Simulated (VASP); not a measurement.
# Cs2ScTlBr6 (I4/m) in VASP: notebook

Cs2ScTlBr6 is run at these levels: PBEsol; tasks: single point.

Everything below comes from runs of VASP 6.6.1. Logs are shortened: lines on timing, memory, paths and dates and some standing lists are left out, and cuts for length are marked.

## (1) The cell of the first run

The structure is tetragonal, space group I4/m (No. 87). Conventional cell: a = 8.098 Å, b = 8.098 Å, c = 11.452 Å, α = 90.00°, β = 90.00°, γ = 90.00°. Cs (site symmetry -4) has 12 Br at 3.78 to 4.35 Å and 4 Tl at 4.96 Å and 4 Sc at 4.96 Å within 5.0 Å. Sc (site symmetry 4/m) has 6 Br at 2.62 to 2.65 Å within 3.5 Å. Within 4.1 Å of Tl (site symmetry 4/m) lie 6 Br at 3.10 to 3.13 Å. Within 3.5 Å of Br (site symmetry m) lie 1 Sc at 2.65 Å and 1 Tl at 3.13 Å. Within 3.5 Å of Br (site symmetry 4) lie 1 Sc at 2.62 Å and 1 Tl at 3.10 Å.

## (2) Single point, PBEsol (atoms displaced along a vibrational mode)

Input file INCAR:

```
SYSTEM = Cs2ScTlBr6
PREC     = Accurate       ! precision mode
ENCUT    = 520            ! plane-wave cutoff, eV
EDIFF    = 1E-6           ! SCF threshold, eV
ISMEAR   = 0              ! smearing method
SIGMA    = 0.05           ! smearing width, eV
LREAL    = .FALSE.        ! projectors in reciprocal space
LASPH    = .TRUE.         ! aspherical terms in the spheres
NELM     = 60             ! most SCF steps
ALGO     = Normal         ! electronic algorithm
ISIF     = 2              ! what is computed and relaxed
LWAVE    = .FALSE.        ! write WAVECAR
LCHARG   = .TRUE.         ! write CHGCAR
GGA      = PS             ! functional
LELF     = .TRUE.         ! ELF
LVHAR    = .TRUE.       
NBANDS   = 53             ! bands
```

Input file KPOINTS:

```
regular mesh
0
G
  4 4 4
  0 0 0
```

Input file POSCAR:

```
Cs2ScTlBr6
1.0
    0.0000000000      5.7262418863      5.7262418863
    5.7262418863      0.0000000000      5.7262418863
    5.7262418863      5.7262418863      0.0000000000
Cs Sc Tl Br
2 1 1 6
Direct
    0.7500000000      0.7500000000      0.7500000000
    0.2500000000      0.2500000000      0.2500000000
    0.0000000000      0.0000000000      0.0000000000
    0.5000000000      0.5000000000      0.5000000000
    0.7360057934      0.2639942066      0.1941403638
    0.2290672852      0.2290672852      0.7709327148
    0.2639942066      0.7360057934      0.8058596362
    0.1941403638      0.8058596362      0.2639942066
    0.8058596362      0.1941403638      0.7360057934
    0.7709327148      0.7709327148      0.2290672852
```

Potentials or basis: VASP PAW PBE potentials, release 64 (Cs_sv, Sc_sv, Tl_d, Br).

Command:

```bash
cat potpaw_PBE.64/Cs_sv/POTCAR potpaw_PBE.64/Sc_sv/POTCAR potpaw_PBE.64/Tl_d/POTCAR potpaw_PBE.64/Br/POTCAR > POTCAR
mpirun -np 1 vasp_std > vasp.out
```

OUTCAR:

```text
SYSTEM = Cs2ScTlBr6
   PREC = Accurate
   ENCUT = 520
   EDIFF = 1E-6
   ISMEAR = 0
   LREAL = .FALSE.
   LASPH = .TRUE.
   NELM = 60
   ISIF = 2
   GGA = PS

 ion  position               nearest neighbor table
   1  0.750  0.750  0.750-
   2  0.250  0.250  0.250-
   3  0.000  0.000  0.000-   6 2.62  10 2.62   7 2.65   8 2.65   9 2.65   5 2.65
   4  0.500  0.500  0.500-   6 3.10  10 3.10   7 3.13   8 3.13   9 3.13   5 3.13
   5  0.736  0.264  0.194-   3 2.65   4 3.13
   6  0.229  0.229  0.771-   3 2.62   4 3.10
   7  0.264  0.736  0.806-   3 2.65   4 3.13
   8  0.194  0.806  0.264-   3 2.65   4 3.13
   9  0.806  0.194  0.736-   3 2.65   4 3.13
  10  0.771  0.771  0.229-   3 2.62   4 3.10

  LATTYP: Found a face centered cubic cell.
 ALAT       =    11.4524837726

  Lattice vectors:

 A1 = (   0.0000000000,   5.7262418863,   5.7262418863)
 A2 = (   5.7262418863,   0.0000000000,   5.7262418863)
 A3 = (   5.7262418863,   5.7262418863,   0.0000000000)

Analysis of symmetry for initial positions (statically):
=====================================================================
 Subroutine PRICEL returns:
 Original cell was already a primitive cell.

 Routine SETGRP: Setting up the symmetry group for a
 face centered cubic supercell.

 Subroutine GETGRP returns: Found  8 space group operations
 (whereof  8 operations were pure point group operations)
 out of a pool of 48 trial point group operations.

The static configuration has the point symmetry C_4h.

Analysis of symmetry for dynamics (positions and initial velocities):
=====================================================================
 Subroutine PRICEL returns:
 Original cell was already a primitive cell.

 Routine SETGRP: Setting up the symmetry group for a
 face centered cubic supercell.

 Subroutine GETGRP returns: Found  8 space group operations
 (whereof  8 operations were pure point group operations)
 out of a pool of 48 trial point group operations.

The dynamic configuration has the point symmetry C_4h.

 Subroutine INISYM returns: Found  8 space group operations
 (whereof  8 operations are pure point group operations),
 and found     1 'primitive' translations

----------------------------------------------------------------------------------------
[... 103 lines left out ...]
   NFREE  =      0    steps in history (QN), initial steepest desc. (CG)
   ISIF   =      2    stress and relaxation
   ISYM   =      2    0-nonsym 1-usesym 2-fastsym
   POTIM  = 0.5000    time-step for ionic-motion
   TEBEG  =    0.0;   TEEND  =   0.0 temperature during run
   PSTRESS=    0.0 pullay stress
   NELECT =      84.0000    total number of electrons
   NUPDOWN=      -1.0000    fix difference up-down
   EMIN   =  10.00;   EMAX   =-10.00  energy-range for DOS
   EFERMI =   0.00;   METHOD = LEGACY
   ISMEAR =     0;   SIGMA  =   0.05  broadening in eV -4-tet -1-fermi 0-gaus
   EFERMI_NEDOS =   21; number of points for ismear=-14 and -15
   IALGO  =     38    algorithm
   IMIX   =      4    mixing-type and parameters
     AMIX     =   0.40;   BMIX     =  1.00
     AMIX_MAG =   1.60;   BMIX_MAG =  1.00
  volume/ion in A,a.u.               =      37.55       253.42
  Fermi-wavevector in a.u.,A,eV,Ry     =   0.993775  1.877963 13.436971  0.987590
  Thomas-Fermi vector in A             =   2.125681
   LORBIT       =      0    0 simple, 1 ext, 2 COOP (PROOUT), +10 PAW based schemes
   GGA     = PS    functional components
   LHFCALC =     F    Hartree Fock is set to
   AEXX    =    0.0000 exact exchange contribution
   IVDW    =     0    specifies the selected vdW correction
   LEPSILON=     F    determine dielectric tensor
   LRPA    =     F    only Hartree local field effects (RPA)
 non-spin polarized calculation
 Gauss-broadening in eV      SIGMA  =   0.05
  energy-cutoff  :      520.00
  volume of cell :      375.53
 maximum number of plane-waves:     10140
   NGX = 31   NGY = 31   NGZ = 31

 number of electron      83.9999994 magnetization

 Free energy of the ion-electron system (eV)
  ---------------------------------------------------
  ext. energy  EPLUGINS =         0.00000000
  ---------------------------------------------------
  free energy    TOTEN  =       -38.21575711 eV

  energy without entropy =      -38.21575711  energy(sigma->0) =      -38.21575711

 E-fermi :   0.3026     XC(G=0):  -7.9948

 val. band max:        0.0487368385   @ k =   0.5000   0.0000   0.0000
 cond. band min:       2.8452242424   @ k =   0.5000   0.0000   0.0000
 fundamental gap:      2.7964874039
 Fermi energy:         0.3026492387

 k-point     1 :       0.0000    0.0000    0.0000
  band No.  band energies     occupation
      1     -48.8565      2.00000
      2     -27.5611      2.00000
      3     -27.5570      2.00000
      4     -27.5570      2.00000
      5     -20.1564      2.00000
      6     -20.1515      2.00000
[... 773 lines left out ...]
     52       6.3580      0.00000
     53       6.3593      0.00000

------------------------ aborting loop because EDIFF is reached ----------------------------------------

  FORCE on cell =-STRESS in cart. coord.  units (eV):
  Direction    XX          YY          ZZ          XY          YZ          ZX
  --------------------------------------------------------------------------------------
  -------------------------------------------------------------------------------------
  Total       -0.8497931     -0.8497931      0.2699127      0.0000001      0.0000000      0.0000000
  in kB       -3.6256404     -3.6256404      1.1515821      0.0000004      0.0000000      0.0000000
  external PRESSURE =      -2.0332329 kB  Pullay stress =       0.0000000 kB

 VOLUME and BASIS-vectors are now :
 -----------------------------------------------------------------------------
  energy-cutoff  :      520.00
  volume of cell :      375.53
      direct lattice vectors                 reciprocal lattice vectors
     0.000000000  5.726241886  5.726241886    -0.087317303  0.087317303  0.087317303
     5.726241886  0.000000000  5.726241886     0.087317303 -0.087317303  0.087317303
     5.726241886  5.726241886  0.000000000     0.087317303  0.087317303 -0.087317303

 POSITION                                       TOTAL-FORCE (eV/Angst)
 -----------------------------------------------------------------------------------
      8.58936      8.58936      8.58936         0.000000     -0.000000      0.000000
      2.86312      2.86312      2.86312         0.000000      0.000000      0.000000
      0.00000      0.00000      0.00000         0.000000      0.000000      0.000000
      5.72624      5.72624      5.72624         0.000000      0.000000      0.000000
      2.62339      5.32624      5.72624        -0.130311     -0.027701      0.000000
      5.72624      5.72624      2.62339         0.000000      0.000000     -0.046433
      8.82909      6.12624      5.72624         0.130311      0.027701      0.000000
      6.12624      2.62339      5.72624         0.027701     -0.130311      0.000000
      5.32624      8.82909      5.72624        -0.027701      0.130311      0.000000
      5.72624      5.72624      8.82909         0.000000      0.000000      0.046433
 -----------------------------------------------------------------------------------
    total drift:                                0.000000      0.000000      0.000000

  FREE ENERGIE OF THE ION-ELECTRON SYSTEM (eV)
  ---------------------------------------------------
  free  energy   TOTEN  =       -38.2157571107 eV

  energy  without entropy=      -38.2157571107  energy(sigma->0) =      -38.21575711
```

OSZICAR:

```text
N       E                     dE             d eps       ncg     rms          rms(c)
DAV:   1     0.794691238988E+03    0.79469E+03   -0.33780E+04  1484   0.136E+03
DAV:   2     0.513610488718E+02   -0.74333E+03   -0.72488E+03  1884   0.321E+02
DAV:   3    -0.375024383761E+02   -0.88863E+02   -0.88201E+02  2040   0.118E+02
DAV:   4    -0.407705576855E+02   -0.32681E+01   -0.32575E+01  1976   0.243E+01
DAV:   5    -0.408574423945E+02   -0.86885E-01   -0.86828E-01  2056   0.434E+00    0.976E+00
DAV:   6    -0.383456173249E+02    0.25118E+01   -0.59508E+00  2296   0.132E+01    0.455E+00
DAV:   7    -0.382183975862E+02    0.12722E+00   -0.73011E-01  1983   0.300E+00    0.212E+00
DAV:   8    -0.382107811320E+02    0.76165E-02   -0.12221E-01  2209   0.132E+00    0.577E-01
DAV:   9    -0.382148575413E+02   -0.40764E-02   -0.21230E-02  2032   0.835E-01    0.298E-01
DAV:  10    -0.382158186035E+02   -0.96106E-03   -0.71562E-03  2105   0.644E-01    0.142E-01
DAV:  11    -0.382157589991E+02    0.59604E-04   -0.32226E-03  2104   0.431E-01    0.664E-02
DAV:  12    -0.382157492814E+02    0.97177E-05   -0.25020E-04  2020   0.808E-02    0.341E-02
DAV:  13    -0.382157599080E+02   -0.10627E-04   -0.16761E-04  2166   0.852E-02    0.117E-02
DAV:  14    -0.382157569517E+02    0.29563E-05   -0.28213E-05  2036   0.367E-02    0.676E-03
DAV:  15    -0.382157571107E+02   -0.15902E-06   -0.12225E-06  1248   0.756E-03
   1 F= -.38215757E+02 E0= -.38215757E+02  d E =-.111283E-13
```

stdout:

```text
POSCAR found type information on POSCAR CsScTlBr
 POSCAR found :  4 types and      10 ions
 scaLAPACK will be used
 -----------------------------------------------------------------------------
|                                                                             |
|                                                                             |
|     You enforced a specific xc type in the INCAR file but a different       |
|     I HOPE YOU KNOW WHAT YOU ARE DOING!                                     |
|                                                                             |
 -----------------------------------------------------------------------------

 LDA part: xc-table for (Slater+PW92), standard interpolation
 POSCAR, INCAR and KPOINTS ok, starting setup
 FFT: planning ... GRIDC
 FFT: planning ... GRID_SOFT
 FFT: planning ... GRID
 WAVECAR not read
 entering main loop
```

Run time: 4.8 min. Hardware: 1 thread of Intel Xeon Platinum 8488C (Sapphire Rapids), shared host; peak memory 0.67 GiB.

Results:

| Item | Value |
| --- | --- |
| Free energy | -38.2158 eV |
| Pressure | -0.2 GPa |
| Largest force | 0.133 eV/Å |
| Band gap on the k mesh | 2.80 eV |

Forces on the atoms (eV/Å):
```
Cs   0.000  0.000  0.000
Cs   0.000  0.000  0.000
Sc   0.000  0.000  0.000
Tl   0.000  0.000  0.000
Br  -0.130 -0.028  0.000
Br   0.000  0.000 -0.046
Br   0.130  0.028  0.000
Br   0.028 -0.130  0.000
Br  -0.028  0.130  0.000
Br   0.000  0.000  0.046
```

Levels at points of the mesh, in eV from the valence-band top:
```tsv
k point	band 40	band 41	band 42	band 43	band 44	band 45
(0.00, 0.00, 0.00)	-0.54	-0.54	-0.44	2.88	2.88	2.89
(0.50, 0.00, 0.00)	-0.72	-0.70	0.00	2.80	2.88	2.99
(0.50, 0.50, 0.00)	-0.95	-0.92	-0.30	2.85	3.09	3.09
(0.00, 0.50, 0.50)	-0.86	-0.69	-0.53	2.84	3.09	3.10
```

Caveat: the cell differs from its parent crystal (atoms displaced along a vibrational mode); the PAW data sets were made with another functional, which shifts forces and pressure a little; spin-orbit coupling is left out, which moves the levels of the heavy elements. A k mesh can miss the band edges.

## (3) Single point, PBEsol (atoms displaced along a vibrational mode)

Input file INCAR:

```
SYSTEM = Cs2ScTlBr6
PREC = Accurate
ENCUT = 520
EDIFF = 1E-6
ISMEAR = 0
SIGMA = 0.05
LREAL = .FALSE.
LASPH = .TRUE.
NELM = 100
ALGO = Normal
ISIF = 2
LWAVE = .FALSE.
LCHARG = .FALSE.
GGA = PS
NBANDS = 53
```

KPOINTS is that of step 2.

Input file POSCAR:

```
Cs2ScTlBr6
1.0
    0.0000000000      5.7262418863      5.7262418863
    5.7262418863      0.0000000000      5.7262418863
    5.7262418863      5.7262418863      0.0000000000
Cs Sc Tl Br
2 1 1 6
Direct
    0.7500000000      0.7500000000      0.7500000000
    0.2500000000      0.2500000000      0.2500000000
    0.0000000000      0.0000000000      0.0000000000
    0.5000000000      0.5000000000      0.5000000000
    0.7971279058      0.2028720942      0.2552624762
    0.2290672852      0.2290672852      0.7709327148
    0.2028720942      0.7971279058      0.7447375238
    0.2552624762      0.7447375238      0.2028720942
    0.7447375238      0.2552624762      0.7971279058
    0.7709327148      0.7709327148      0.2290672852
```

Potentials or basis: VASP PAW PBE potentials, release 64 (Cs_sv, Sc_sv, Tl_d, Br).

Command:

```bash
cat potpaw_PBE.64/Cs_sv/POTCAR potpaw_PBE.64/Sc_sv/POTCAR potpaw_PBE.64/Tl_d/POTCAR potpaw_PBE.64/Br/POTCAR > POTCAR
mpirun -np 1 vasp_std > vasp.out
```

Wall time 4.8 min (1 thread of Intel Xeon Platinum 8488C (Sapphire Rapids), shared host); peak memory 0.66 GiB.

It converged, with:

* Free energy: -38.2015 eV
* Pressure: -0.1 GPa
* Largest force: 0.079 eV/Å
* Band gap on the k mesh: 2.81 eV

Forces in eV/Å, atoms in the order of the input:
```
Cs   0.000  0.000  0.000
Cs   0.000  0.000  0.000
Sc   0.000  0.000  0.000
Tl   0.000  0.000  0.000
Br  -0.068  0.040  0.000
Br   0.000  0.000 -0.019
Br   0.068 -0.040  0.000
Br  -0.040 -0.068  0.000
Br   0.040  0.068  0.000
Br   0.000  0.000  0.019
```

Stress tensor (GPa, compression positive):
```
-0.19  0.00  0.00
 0.00 -0.19  0.00
 0.00  0.00  0.07
```

Levels at points of the mesh, in eV from the valence-band top:
```
           k point  band 40  band 41  band 42  band 43  band 44  band 45
(0.00, 0.00, 0.00)    -0.53    -0.53    -0.47     2.89     2.89     2.89
(0.50, 0.00, 0.00)    -0.74    -0.70     0.00     2.81     2.90     2.99
(0.50, 0.50, 0.00)    -0.96    -0.85    -0.37     2.86     3.11     3.11
(0.00, 0.50, 0.50)    -0.91    -0.69    -0.53     2.85     3.11     3.12
```

Caveat: the cell differs from its parent crystal (atoms displaced along a vibrational mode); the PAW data sets were made with another functional, which shifts forces and pressure a little; spin-orbit coupling is left out, which moves the levels of the heavy elements. A k mesh can miss the band edges.

## (4) Single point, PBEsol (atoms displaced along a vibrational mode)

Input file INCAR:

```
SYSTEM = Cs2ScTlBr6
ALGO = Normal
EDIFF = 1E-6
ENCUT = 520
GGA = PS
ISIF = 2
ISMEAR = 0
LASPH = .True.
LCHARG = .True.
LELF = .True.
LREAL = .False.
LVHAR = .True.
LWAVE = .False.
NBANDS = 53
NELM = 60
PREC = Accurate
SIGMA = 0.05
```

Input file KPOINTS:

```
k-points
0
Gamma
  4 4 4
  0 0 0
```

Input file POSCAR:

```
Cs2ScTlBr6
1.0
    0.0000000000      5.7262418863      5.7262418863
    5.7262418863      0.0000000000      5.7262418863
    5.7262418863      5.7262418863      0.0000000000
Cs Sc Tl Br
2 1 1 6
Direct
    0.7500000000      0.7500000000      0.7500000000
    0.2500000000      0.2500000000      0.2500000000
    0.0000000000      0.0000000000      0.0000000000
    0.5000000000      0.5000000000      0.5000000000
    0.7534692541      0.2465307459      0.2116038245
    0.2290672852      0.2290672852      0.7709327148
    0.2465307459      0.7534692541      0.7883961755
    0.2116038245      0.7883961755      0.2465307459
    0.7883961755      0.2116038245      0.7534692541
    0.7709327148      0.7709327148      0.2290672852
```

Command:

```bash
cat potpaw_PBE.64/Cs_sv/POTCAR potpaw_PBE.64/Sc_sv/POTCAR potpaw_PBE.64/Tl_d/POTCAR potpaw_PBE.64/Br/POTCAR > POTCAR
mpirun -np 1 vasp_std > vasp.out
```

Run time: 4.4 min. Hardware: 1 thread of Intel Xeon Platinum 8488C (Sapphire Rapids), shared host; peak memory 0.64 GiB.

Results (log left out):

| Quantity | Value |
| --- | --- |
| Free energy | -38.1856 eV |
| Pressure | 0.0 GPa |
| Largest force | 0.042 eV/Å |
| Band gap on the k mesh | 2.81 eV |

Forces in eV/Å, atoms in the order of the input:
```
Cs   0.000  0.000  0.000
Cs   0.000  0.000  0.000
Sc   0.000  0.000  0.000
Tl   0.000  0.000  0.000
Br  -0.021 -0.037  0.000
Br   0.000  0.000  0.001
Br   0.021  0.037  0.000
Br   0.037 -0.021  0.000
Br  -0.037  0.021  0.000
Br   0.000  0.000 -0.001
```

Stress tensor (GPa, compression positive):
```
-0.07  0.00  0.00
 0.00 -0.07  0.00
 0.00  0.00  0.05
```

Levels at points of the mesh, in eV from the valence-band top:
```
           k point  band 38  band 39  band 40  band 41  band 42  band 43  band 44  band 45  band 46  band 47
(0.00, 0.00, 0.00)    -0.87    -0.87    -0.53    -0.53    -0.49     2.89     2.89     2.90     4.11     4.31
(0.50, 0.00, 0.00)    -0.84    -0.82    -0.76    -0.70     0.00     2.81     2.93     2.99     3.61     3.65
(0.50, 0.50, 0.00)    -1.03    -0.97    -0.97    -0.78    -0.44     2.86     3.13     3.13     4.54     4.83
(0.00, 0.50, 0.50)    -1.04    -0.97    -0.95    -0.69    -0.54     2.86     3.13     3.13     4.56     4.81
```

Caveat: the cell differs from its parent crystal (atoms displaced along a vibrational mode); the PAW data sets were made with another functional, which shifts forces and pressure a little; spin-orbit coupling is left out, which moves the levels of the heavy elements. A k mesh can miss the band edges.

## (5) The runs side by side

| cell | gap on the mesh (eV) | pressure (GPa) | largest force (eV/Å) |
| --- | --- | --- | --- |
| as given, atomic positions A | 2.80 | -0.2 | 0.13 |
| as given, atomic positions B | 2.81 | -0.1 | 0.08 |
| as given, atomic positions C | 2.81 | 0.0 | 0.04 |

Alike in all rows: task single point; level PBEsol; potentials or basis VASP PAW PBE potentials, release 64 (Cs_sv, Sc_sv, Tl_d, Br); no spin polarisation; k mesh 4 × 4 × 4; cutoff (eV) 520; smearing gaussian 0.05 eV.

Caveats: the PAW data sets were made with another functional, which shifts forces and pressure a little; spin-orbit coupling is left out, which moves the levels of the heavy elements.

Total energies depend on the potentials used, so only differences within one code and one set of settings carry meaning.
